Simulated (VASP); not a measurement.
# AlN: direct quasiparticle gap against share of exact exchange, fitted and tested on a withheld row

The database entry behind the starting cell differs from later determinations by our own check (inner coordinate u about 0.002 short), so it need not match the best structure at ambient conditions.

System: AlN, 2 Al and 2 N in the cell, space group P6_3mc. Cell as run: a = 3.113, b = 3.113, c = 4.981 Å, angles 90.0, 90.0, 120.0°, 4 atoms. From the study “GW on AlN”.

Method: GW series: G0W0 on PBE, G0W0 on HSE with 0.08 exact exchange, G0W0 on HSE with 0.16 exact exchange, G0W0 on HSE with 0.25 exact exchange, G0W0 on HSE with 0.33 exact exchange, G0W0 on HSE with 0.42 exact exchange, G0W0 on HSE with 0.50 exact exchange; plane waves and PAW (VASP 6.6.1). On a mesh this coarse the value is a test of cost more than a converged gap.

G0W0 on a 3x3x2 mesh.

The table, with one value held back:

| share of exact exchange | direct quasiparticle gap (eV) |
| --- | --- |
| 0 | ? |
| 0.08 | 5.884 |
| 0.16 | 6.109 |
| 0.25 | 6.344 |
| 0.33 | 6.546 |
| 0.42 | 6.768 |
| 0.5 | 6.958 |

**Question.** Choose a law, fit it, and give the withheld direct quasiparticle gap (share of exact exchange = 0).

**Law.** To first order the levels move in proportion to the share of exact exchange, so the gap is fitted as a straight line in it. In symbols, E_g = c0 + c1 a, with direct quasiparticle gap in eV.

**Fit.** Least squares on 6 rows: the means are 0.29 for a and 6.43483 for the value; the sums about the means are Sxx = 0.1252 and Sxy = 0.31929. So c1 = Sxy/Sxx = 2.55024 and c0 = 6.43483 − c1 × 0.29 = 5.69526.

| share of exact exchange | a | computed | fit | computed − fit |
| --- | --- | --- | --- | --- |
| 0.08 | 0.08 | 5.884 | 5.8993 | -0.0153 |
| 0.16 | 0.16 | 6.109 | 6.1033 | 0.0057 |
| 0.25 | 0.25 | 6.344 | 6.3328 | 0.0112 |
| 0.33 | 0.33 | 6.546 | 6.5368 | 0.0092 |
| 0.42 | 0.42 | 6.768 | 6.7664 | 0.0016 |
| 0.5 | 0.5 | 6.958 | 6.9704 | -0.0124 |

The slope is 0.255 eV for each 0.1 of exact exchange.

**Prediction.** At share of exact exchange = 0, a = 0, so the law predicts 5.6953 eV. The computed value is 5.665 eV, 0.0303 below the prediction (0.5 % of it). The row lies beyond the fitted rows, so this is an extrapolation. The miss is 3 times the rms residual of the fit, 0.0103.

Wall times in the study that this comes from, which may hold more runs than are used here (VASP, PBE, AlN, 4 atoms, k-mesh 3×3×2, cutoff 450 eV), all on 8 MPI ranks of AMD EPYC 7R32 (Zen 2), shared host:

| run | bands | screening cutoff | wall time |
| --- | --- | --- | --- |
| SCF and bands | – | – | 9.2 s |
| empty bands | – | – | 4.6 s |
| G0W0 | 128 | 120 eV | 8 s |
| SCF | – | – | 1.8 s |

Each time is that of one step. Some steps read the files of earlier runs, which need not all be listed here.

[Hosts, paths, dates, database ids (printed as entryN), source tags and the programs' standing remarks are cut or masked in the printed files.]

[Pressures printed for these runs are not shown converged in the cutoff: they can be off by several GPa and have the wrong sign.]

[In band tables of VASP the shares of atoms and orbitals are scaled to a sum of 1 inside the atoms' spheres.]
